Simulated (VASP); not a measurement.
# Pt3Rh (Pm-3m) in VASP: further runs

One crystal, Pt3Rh, is run at these levels: PBEsol; tasks: single point.

Everything below comes from runs of VASP 6.6.1. Logs are shortened: lines on timing, memory, paths and dates and some standing lists are left out, and cuts for length are marked.

### Step 1. Starting point

It takes space group Pm-3m (No. 221, cubic). Conventional cell: a = 3.910 Å, b = 3.910 Å, c = 3.910 Å, α = 90.00°, β = 90.00°, γ = 90.00°. Around Pt (site symmetry 4/mmm) lie 8 Pt at 2.76 Å and 4 Rh at 2.76 Å. Rh (site symmetry m-3m) is surrounded by 12 Pt at 2.76 Å.

The cell comes from a database or a generator and needn't be the stable form of this composition.

### Step 2. Single point, PBEsol (volume scaled by 0.98)

INCAR reads:

```
  ALGO = Normal
  EDIFF = 1E-7
  ENCUT = 520
  GGA = PS
  ISIF = 2
  ISMEAR = -1
  LASPH = True
  LCHARG = False
  LREAL = False
  LWAVE = False
  NBANDS = 30
  NELM = 80
  PREC = Accurate
  SIGMA = 0.05
```

KPOINTS reads:

```
k-points
0
Gamma
  7 7 7
```

POSCAR reads:

```
Pt3Rh
1.0
    3.8836274675      0.0000000000      0.0000000000
    0.0000000000      3.8836274675      0.0000000000
    0.0000000000      0.0000000000      3.8836274675
Pt Rh
3 1
Direct
    0.0000000000      0.0000000000      0.5000000000
    0.0000000000      0.5000000000      0.0000000000
    0.5000000000      0.0000000000      0.0000000000
    0.5000000000      0.5000000000      0.5000000000
```

Potentials or basis: VASP PAW PBE potentials, release 64 (Pt, Rh_pv).

Run with:

```sh
$ cat potpaw_PBE.64/Pt/POTCAR potpaw_PBE.64/Rh_pv/POTCAR > POTCAR
$ mpirun -np 1 vasp_std > vasp.out
```

OUTCAR:

```text
EDIFF = 1E-7
   ENCUT = 520
   GGA = PS
   ISIF = 2
   ISMEAR = -1
   LASPH = True
   LREAL = False
   NELM = 80
   PREC = Accurate

 ion  position               nearest neighbor table
   1  0.000  0.000  0.500-   2 2.75   3 2.75   4 2.75   2 2.75   3 2.75   2 2.75   4 2.75   2 2.75
                             3 2.75   4 2.75   3 2.75   4 2.75
   2  0.000  0.500  0.000-   1 2.75   3 2.75   4 2.75   1 2.75   4 2.75   1 2.75   3 2.75   1 2.75
                             3 2.75   4 2.75   4 2.75   3 2.75
   3  0.500  0.000  0.000-   1 2.75   2 2.75   4 2.75   1 2.75   4 2.75   2 2.75   4 2.75   4 2.75
                             1 2.75   2 2.75   1 2.75   2 2.75
   4  0.500  0.500  0.500-   1 2.75   2 2.75   3 2.75   2 2.75   3 2.75   1 2.75   3 2.75   3 2.75
                             1 2.75   2 2.75   2 2.75   1 2.75

  LATTYP: Found a simple cubic cell.
 ALAT       =     3.8836274675

  Lattice vectors:

 A1 = (   3.8836274675,   0.0000000000,   0.0000000000)
 A2 = (   0.0000000000,   3.8836274675,   0.0000000000)
 A3 = (   0.0000000000,   0.0000000000,   3.8836274675)

Analysis of symmetry for initial positions (statically):
=====================================================================
 Subroutine PRICEL returns:
 Original cell was already a primitive cell.

 Routine SETGRP: Setting up the symmetry group for a
 simple cubic supercell.

 Subroutine GETGRP returns: Found 48 space group operations
 (whereof 48 operations were pure point group operations)
 out of a pool of 48 trial point group operations.

The static configuration has the point symmetry O_h .

Analysis of symmetry for dynamics (positions and initial velocities):
=====================================================================
 Subroutine PRICEL returns:
 Original cell was already a primitive cell.

 Routine SETGRP: Setting up the symmetry group for a
 simple cubic supercell.

 Subroutine GETGRP returns: Found 48 space group operations
 (whereof 48 operations were pure point group operations)
 out of a pool of 48 trial point group operations.

The dynamic configuration has the point symmetry O_h .

 Subroutine INISYM returns: Found 48 space group operations
 (whereof 48 operations are pure point group operations),
 and found     1 'primitive' translations

----------------------------------------------------------------------------------------

                                     Primitive cell

  volume of cell :      58.5751

  direct lattice vectors                    reciprocal lattice vectors
     3.883627468  0.000000000  0.000000000     0.257491227  0.000000000  0.000000000
     0.000000000  3.883627468  0.000000000     0.000000000  0.257491227  0.000000000
     0.000000000  0.000000000  3.883627468     0.000000000  0.000000000  0.257491227

  length of vectors
     3.883627468  3.883627468  3.883627468     0.257491227  0.257491227  0.257491227

  position of ions in fractional coordinates (direct lattice)
     0.000000000  0.000000000  0.500000000
     0.000000000  0.500000000  0.000000000
     0.500000000  0.000000000  0.000000000
     0.500000000  0.500000000  0.500000000

  ion indices of the primitive-cell ions
   primitive index   ion index
                 1           1
                 2           2
                 3           3
                 4           4

----------------------------------------------------------------------------------------

 KPOINTS: k-points

Automatic generation of k-mesh.
 Grid dimensions read from file:
 generate k-points for:    7    7    7

 Generating k-lattice:

  Cartesian coordinates                     Fractional coordinates (reciprocal lattice)
     0.036784461  0.000000000  0.000000000     0.142857143  0.000000000  0.000000000
     0.000000000  0.036784461  0.000000000     0.000000000  0.142857143  0.000000000
     0.000000000  0.000000000  0.036784461     0.000000000  0.000000000  0.142857143

  Length of vectors
     0.036784461  0.036784461  0.036784461

  Shift w.r.t. Gamma in fractional coordinates (k-lattice)
     0.000000000  0.000000000  0.000000000

 Subroutine IBZKPT returns following result:
 ===========================================

 Found     20 irreducible k-points:

 Following reciprocal coordinates:
            Coordinates               Weight
  0.000000  0.000000  0.000000      1.000000
  0.142857  0.000000  0.000000      6.000000
  0.285714  0.000000  0.000000      6.000000
  0.428571  0.000000  0.000000      6.000000
  0.142857  0.142857  0.000000     12.000000
  0.285714  0.142857  0.000000     24.000000
[... 12 lines left out ...]
  0.428571  0.428571  0.285714     24.000000
  0.428571  0.428571  0.428571      8.000000
   k-points           NKPTS =     20   k-points in BZ     NKDIM =     20   number of bands    NBANDS=     30
   number of dos      NEDOS =    301   number of ions     NIONS =      4
   total plane-waves  NPLWV =  27000
   dimension x,y,z NGX =    30 NGY =   30 NGZ =   30
   dimension x,y,z NGXF=    60 NGYF=   60 NGZF=   60
   ions per type =               3   1
   NGX,Y,Z   is equivalent  to a cutoff of  12.84, 12.84, 12.84 a.u.
   NGXF,Y,Z  is equivalent  to a cutoff of  25.68, 25.68, 25.68 a.u.
 SYSTEM =  unknown system
   PREC   = accura    normal or accurate (medium, high low for compatibility)
   ISTART =      0    job   : 0-new  1-cont  2-samecut
   ICHARG =      2    charge: 1-file 2-atom 10-const
   ISPIN  =      1    spin polarized calculation?
   LNONCOLLINEAR =      F non collinear calculations
   LSORBIT =      F    spin-orbit coupling
   LASPH  =      T    aspherical Exc in radial PAW
   ENCUT  =  520.0 eV  38.22 Ry    6.18 a.u.   7.22  7.22  7.22*2*pi/ulx,y,z
   NELM   =     80;   NELMIN=  2; NELMDL= -5     # of ELM steps
   EDIFF  = 0.1E-06   stopping-criterion for ELM
   LREAL  =      F    real-space projection
   EDIFFG = 0.1E-05   stopping-criterion for IOM
   NSW    =      0    number of steps for IOM
   IBRION =     -1    ionic relax: 0-MD 1-quasi-New 2-CG
   NFREE  =      0    steps in history (QN), initial steepest desc. (CG)
   ISIF   =      2    stress and relaxation
   ISYM   =      2    0-nonsym 1-usesym 2-fastsym
   POTIM  = 0.5000    time-step for ionic-motion
   TEBEG  =    0.0;   TEEND  =   0.0 temperature during run
   PSTRESS=    0.0 pullay stress
   NELECT =      45.0000    total number of electrons
   NUPDOWN=      -1.0000    fix difference up-down
   EMIN   =  10.00;   EMAX   =-10.00  energy-range for DOS
   EFERMI =   0.00;   METHOD = LEGACY
   ISMEAR =    -1;   SIGMA  =   0.05  broadening in eV -4-tet -1-fermi 0-gaus
   EFERMI_NEDOS =   21; number of points for ismear=-14 and -15
   IALGO  =     38    algorithm
   IMIX   =      4    mixing-type and parameters
     AMIX     =   0.40;   BMIX     =  1.00
     AMIX_MAG =   1.60;   BMIX_MAG =  1.00
  volume/ion in A,a.u.               =      14.64        98.82
  Fermi-wavevector in a.u.,A,eV,Ry     =   1.499368  2.833394 30.587299  2.248103
  Thomas-Fermi vector in A             =   2.611006
   LORBIT       =      0    0 simple, 1 ext, 2 COOP (PROOUT), +10 PAW based schemes
   GGA     = PS    functional components
   LHFCALC =     F    Hartree Fock is set to
   AEXX    =    0.0000 exact exchange contribution
   IVDW    =     0    specifies the selected vdW correction
   LEPSILON=     F    determine dielectric tensor
   LRPA    =     F    only Hartree local field effects (RPA)
 non-spin polarized calculation
  energy-cutoff  :      520.00
  volume of cell :       58.58
 maximum number of plane-waves:      1592
 NGX is ok and might be reduce to    30
   NGX = 15   NGY = 15   NGZ = 15

 number of electron      45.0000006 magnetization

 Free energy of the ion-electron system (eV)
  ---------------------------------------------------
  ext. energy  EPLUGINS =         0.00000000
  ---------------------------------------------------
  free energy    TOTEN  =       -29.11443092 eV

  energy without entropy =      -29.05298061  energy(sigma->0) =      -29.08370576

 E-fermi :  11.4158     XC(G=0): -13.8091

 val. band max:       11.4138514619   @ k =   0.4286   0.2857   0.0000
 cond. band min:      11.4346111123   @ k =   0.0000   0.0000   0.0000
 fundamental gap:      0.0207596504
 Fermi energy:        11.4157780207

 k-point     1 :       0.0000    0.0000    0.0000
  band No.  band energies     occupation
      1     -34.9553      2.00000
      2     -34.9553      2.00000
      3     -34.9553      2.00000
      4       1.4131      2.00000
      5       4.2126      2.00000
      6       4.4598      2.00000
[... 22 lines left out ...]
     29      20.4520      0.00000
     30      22.8045      0.00000

 k-point     2 :       0.1429    0.0000    0.0000
  band No.  band energies     occupation
      1     -34.9569      2.00000
      2     -34.9555      2.00000
      3     -34.9555      2.00000
      4       1.6870      2.00000
      5       4.3835      2.00000
      6       4.5872      2.00000
[... 22 lines left out ...]
     29      20.9743      0.00000
     30      22.9475      0.00000

 k-point     3 :       0.2857    0.0000    0.0000
  band No.  band energies     occupation
      1     -34.9606      2.00000
      2     -34.9562      2.00000
      3     -34.9562      2.00000
      4       2.4598      2.00000
      5       4.7278      2.00000
      6       4.9635      2.00000
[... 22 lines left out ...]
     29      20.5884      0.00000
     30      22.1864      0.00000

 k-point     4 :       0.4286    0.0000    0.0000
  band No.  band energies     occupation
      1     -34.9636      2.00000
      2     -34.9567      2.00000
      3     -34.9567      2.00000
      4       3.4841      2.00000
      5       4.7374      2.00000
      6       5.4356      2.00000
[... 22 lines left out ...]
     29      20.2469      0.00000
     30      20.8747      0.00000

 k-point     5 :       0.1429    0.1429    0.0000
  band No.  band energies     occupation
      1     -34.9576      2.00000
      2     -34.9565      2.00000
      3     -34.9558      2.00000
      4       1.9503      2.00000
      5       4.5527      2.00000
      6       4.7572      2.00000
[... 22 lines left out ...]
     29      21.5270      0.00000
     30      22.2363      0.00000
[... 394 lines left out ...]
     29      18.5643      0.00000
     30      19.8215      0.00000

 k-point    18 :       0.4286    0.2857    0.2857
  band No.  band energies     occupation
      1     -34.9612      2.00000
      2     -34.9598      2.00000
      3     -34.9583      2.00000
      4       4.1305      2.00000
      5       4.7583      2.00000
      6       5.1307      2.00000
[... 22 lines left out ...]
     29      18.2098      0.00000
     30      20.6525      0.00000

 k-point    19 :       0.4286    0.4286    0.2857
  band No.  band energies     occupation
      1     -34.9605      2.00000
      2     -34.9600      2.00000
      3     -34.9587      2.00000
      4       4.2371      2.00000
      5       4.5381      2.00000
      6       4.6710      2.00000
[... 22 lines left out ...]
     29      18.6087      0.00000
     30      19.3721      0.00000

 k-point    20 :       0.4286    0.4286    0.4286
  band No.  band energies     occupation
      1     -34.9597      2.00000
      2     -34.9592      2.00000
      3     -34.9592      2.00000
      4       4.0733      2.00000
      5       4.2284      2.00000
      6       4.2284      2.00000
[... 22 lines left out ...]
     29      17.4415      0.00000
     30      18.1696      0.00000

------------------------ aborting loop because EDIFF is reached ----------------------------------------

  FORCE on cell =-STRESS in cart. coord.  units (eV):
  Direction    XX          YY          ZZ          XY          YZ          ZX
  --------------------------------------------------------------------------------------
  -------------------------------------------------------------------------------------
  Total       -0.1478779     -0.1478779     -0.1478779      0.0000000      0.0000000     -0.0000000
  in kB       -4.0448371     -4.0448371     -4.0448371      0.0000000      0.0000000     -0.0000000
  external PRESSURE =      -4.0448371 kB  Pullay stress =       0.0000000 kB

 VOLUME and BASIS-vectors are now :
 -----------------------------------------------------------------------------
  energy-cutoff  :      520.00
  volume of cell :       58.58
      direct lattice vectors                 reciprocal lattice vectors
     3.883627468  0.000000000  0.000000000     0.257491227  0.000000000  0.000000000
     0.000000000  3.883627468  0.000000000     0.000000000  0.257491227  0.000000000
     0.000000000  0.000000000  3.883627468     0.000000000  0.000000000  0.257491227

 POSITION                                       TOTAL-FORCE (eV/Angst)
 -----------------------------------------------------------------------------------
      0.00000      0.00000      1.94181         0.000000      0.000000      0.000000
      0.00000      1.94181      0.00000         0.000000      0.000000      0.000000
      1.94181      0.00000      0.00000         0.000000      0.000000      0.000000
      1.94181      1.94181      1.94181         0.000000      0.000000      0.000000
 -----------------------------------------------------------------------------------
    total drift:                                0.000000     -0.000000      0.000000

  FREE ENERGIE OF THE ION-ELECTRON SYSTEM (eV)
  ---------------------------------------------------
  free  energy   TOTEN  =       -29.1144309164 eV

  energy  without entropy=      -29.0529806062  energy(sigma->0) =      -29.08370576
```

Run time: 18 s. Hardware: 1 thread of AMD EPYC 9R45 (Zen 5), shared host; peak memory 0.15 GiB.

What came out:

* Free energy: -29.1144 eV
* Pressure: -0.4 GPa
* Band gap on the k mesh: none (metal or under the smearing width)

Caveat: the PAW data sets were made with another functional, which shifts forces and pressure a little.

### Step 3. Single point, PBEsol

INCAR reads:

```
ALGO     = Normal         # electronic algorithm
EDIFF    = 1E-6           # SCF threshold, eV
ENCUT    = 520            # plane-wave cutoff, eV
GGA      = PS             # functional
ISIF     = 2              # what is computed and relaxed
ISMEAR   = -1             # smearing method
LASPH    = T              # aspherical terms in the spheres
LCHARG   = F              # write CHGCAR
LREAL    = F              # projectors in reciprocal space
LWAVE    = F              # write WAVECAR
NBANDS   = 30             # bands
NELM     = 80             # most SCF steps
PREC     = Accurate       # precision mode
SIGMA    = 0.05           # smearing width, eV
```

KPOINTS is that of step 2.

POSCAR reads:

```
Pt3Rh
1.0
    3.9098689896      0.0000000000      0.0000000000
    0.0000000000      3.9098689896      0.0000000000
    0.0000000000      0.0000000000      3.9098689896
Pt Rh
3 1
Direct
    0.0000000000      0.0000000000      0.5000000000
    0.0000000000      0.5000000000      0.0000000000
    0.5000000000      0.0000000000      0.0000000000
    0.5000000000      0.5000000000      0.5000000000
```

Potentials or basis: VASP PAW PBE potentials, release 64 (Pt, Rh_pv).

Run with:

```sh
$ cat potpaw_PBE.64/Pt/POTCAR potpaw_PBE.64/Rh_pv/POTCAR > POTCAR
$ mpirun -np 1 vasp_std > vasp.out
```

OUTCAR:

```text
EDIFF = 1E-6
   ENCUT = 520
   GGA = PS
   ISIF = 2
   ISMEAR = -1
   LASPH = T
   LREAL = F
   NELM = 80
   PREC = Accurate

 ion  position               nearest neighbor table
   1  0.000  0.000  0.500-   2 2.76   3 2.76   4 2.76   2 2.76   3 2.76   2 2.76   4 2.76   2 2.76
                             3 2.76   4 2.76   3 2.76   4 2.76
   2  0.000  0.500  0.000-   1 2.76   3 2.76   4 2.76   1 2.76   4 2.76   1 2.76   3 2.76   1 2.76
                             3 2.76   4 2.76   4 2.76   3 2.76
[... 859 lines left out ...]
  --------------------------------------------------------------------------------------
  -------------------------------------------------------------------------------------
  Total       -2.2105182     -2.2105182     -2.2105182      0.0000000     -0.0000000     -0.0000000
  in kB      -59.2540530    -59.2540530    -59.2540530      0.0000000     -0.0000000     -0.0000000
  external PRESSURE =     -59.2540530 kB  Pullay stress =       0.0000000 kB

 VOLUME and BASIS-vectors are now :
 -----------------------------------------------------------------------------
  energy-cutoff  :      520.00
  volume of cell :       59.77
      direct lattice vectors                 reciprocal lattice vectors
     3.909868990  0.000000000  0.000000000     0.255763045  0.000000000  0.000000000
     0.000000000  3.909868990  0.000000000     0.000000000  0.255763045  0.000000000
     0.000000000  0.000000000  3.909868990     0.000000000  0.000000000  0.255763045

 POSITION                                       TOTAL-FORCE (eV/Angst)
 -----------------------------------------------------------------------------------
      0.00000      0.00000      1.95493         0.000000      0.000000      0.000000
      0.00000      1.95493      0.00000         0.000000      0.000000      0.000000
      1.95493      0.00000      0.00000         0.000000      0.000000      0.000000
      1.95493      1.95493      1.95493         0.000000      0.000000      0.000000
 -----------------------------------------------------------------------------------
    total drift:                                0.000000     -0.000000      0.000000

  FREE ENERGIE OF THE ION-ELECTRON SYSTEM (eV)
  ---------------------------------------------------
  free  energy   TOTEN  =       -29.0913366075 eV

  energy  without entropy=      -29.0272254418  energy(sigma->0) =      -29.05928102
```

It took 17 s on 1 thread of AMD EPYC 9R45 (Zen 5), shared host; peak memory 0.15 GiB.

What came out:

| Quantity | Value |
| --- | --- |
| Free energy | -29.0913 eV |
| Pressure | -5.9 GPa |
| Band gap on the k mesh | none (metal or under the smearing width) |

Levels at points of the mesh, in eV from the Fermi level:
```csv
k point,band 19,band 20,band 21,band 22,band 23,band 24,band 25,band 26
"(0.00, 0.00, 0.00)",0.46,0.46,0.46,0.72,0.72,0.72,2.02,2.02
```

Caveat: the PAW data sets were made with another functional, which shifts forces and pressure a little.

### Step 4. Single point, PBEsol

INCAR reads:

```
SYSTEM = Pt3Rh
PREC     = Accurate       ! precision mode
ENCUT    = 520            ! plane-wave cutoff, eV
EDIFF    = 1E-6           ! SCF threshold, eV
ISMEAR   = -1             ! smearing method
SIGMA    = 0.05           ! smearing width, eV
LREAL    = .FALSE.        ! projectors in reciprocal space
LASPH    = .TRUE.         ! aspherical terms in the spheres
NELM     = 80             ! most SCF steps
ALGO     = Fast           ! electronic algorithm
ISIF     = 2              ! what is computed and relaxed
LWAVE    = .FALSE.        ! write WAVECAR
LCHARG   = .FALSE.        ! write CHGCAR
GGA      = PS             ! functional
NBANDS   = 30             ! bands
```

KPOINTS reads:

```
regular mesh
0
G
  7 7 7
  0 0 0
```

POSCAR is that of step 3.

Run with:

```sh
$ cat potpaw_PBE.64/Pt/POTCAR potpaw_PBE.64/Rh_pv/POTCAR > POTCAR
$ mpirun -np 1 vasp_std > vasp.out
```

Wall time 18 s (1 thread of AMD EPYC 9R45 (Zen 5), shared host); peak memory 0.15 GiB.

Results (log left out):

| Quantity | Value |
| --- | --- |
| Free energy | -29.0913 eV |
| Pressure | -5.9 GPa |
| Band gap on the k mesh | none (metal or under the smearing width) |

Levels at points of the mesh, in eV from the Fermi level:
```csv
k point,band 20,band 21,band 22,band 23,band 24,band 25
"(0.00, 0.00, 0.00)",0.46,0.46,0.72,0.72,0.72,2.02
```

Caveat: the PAW data sets were made with another functional, which shifts forces and pressure a little. Spin-orbit coupling is left out, which matters for the levels of Pt.
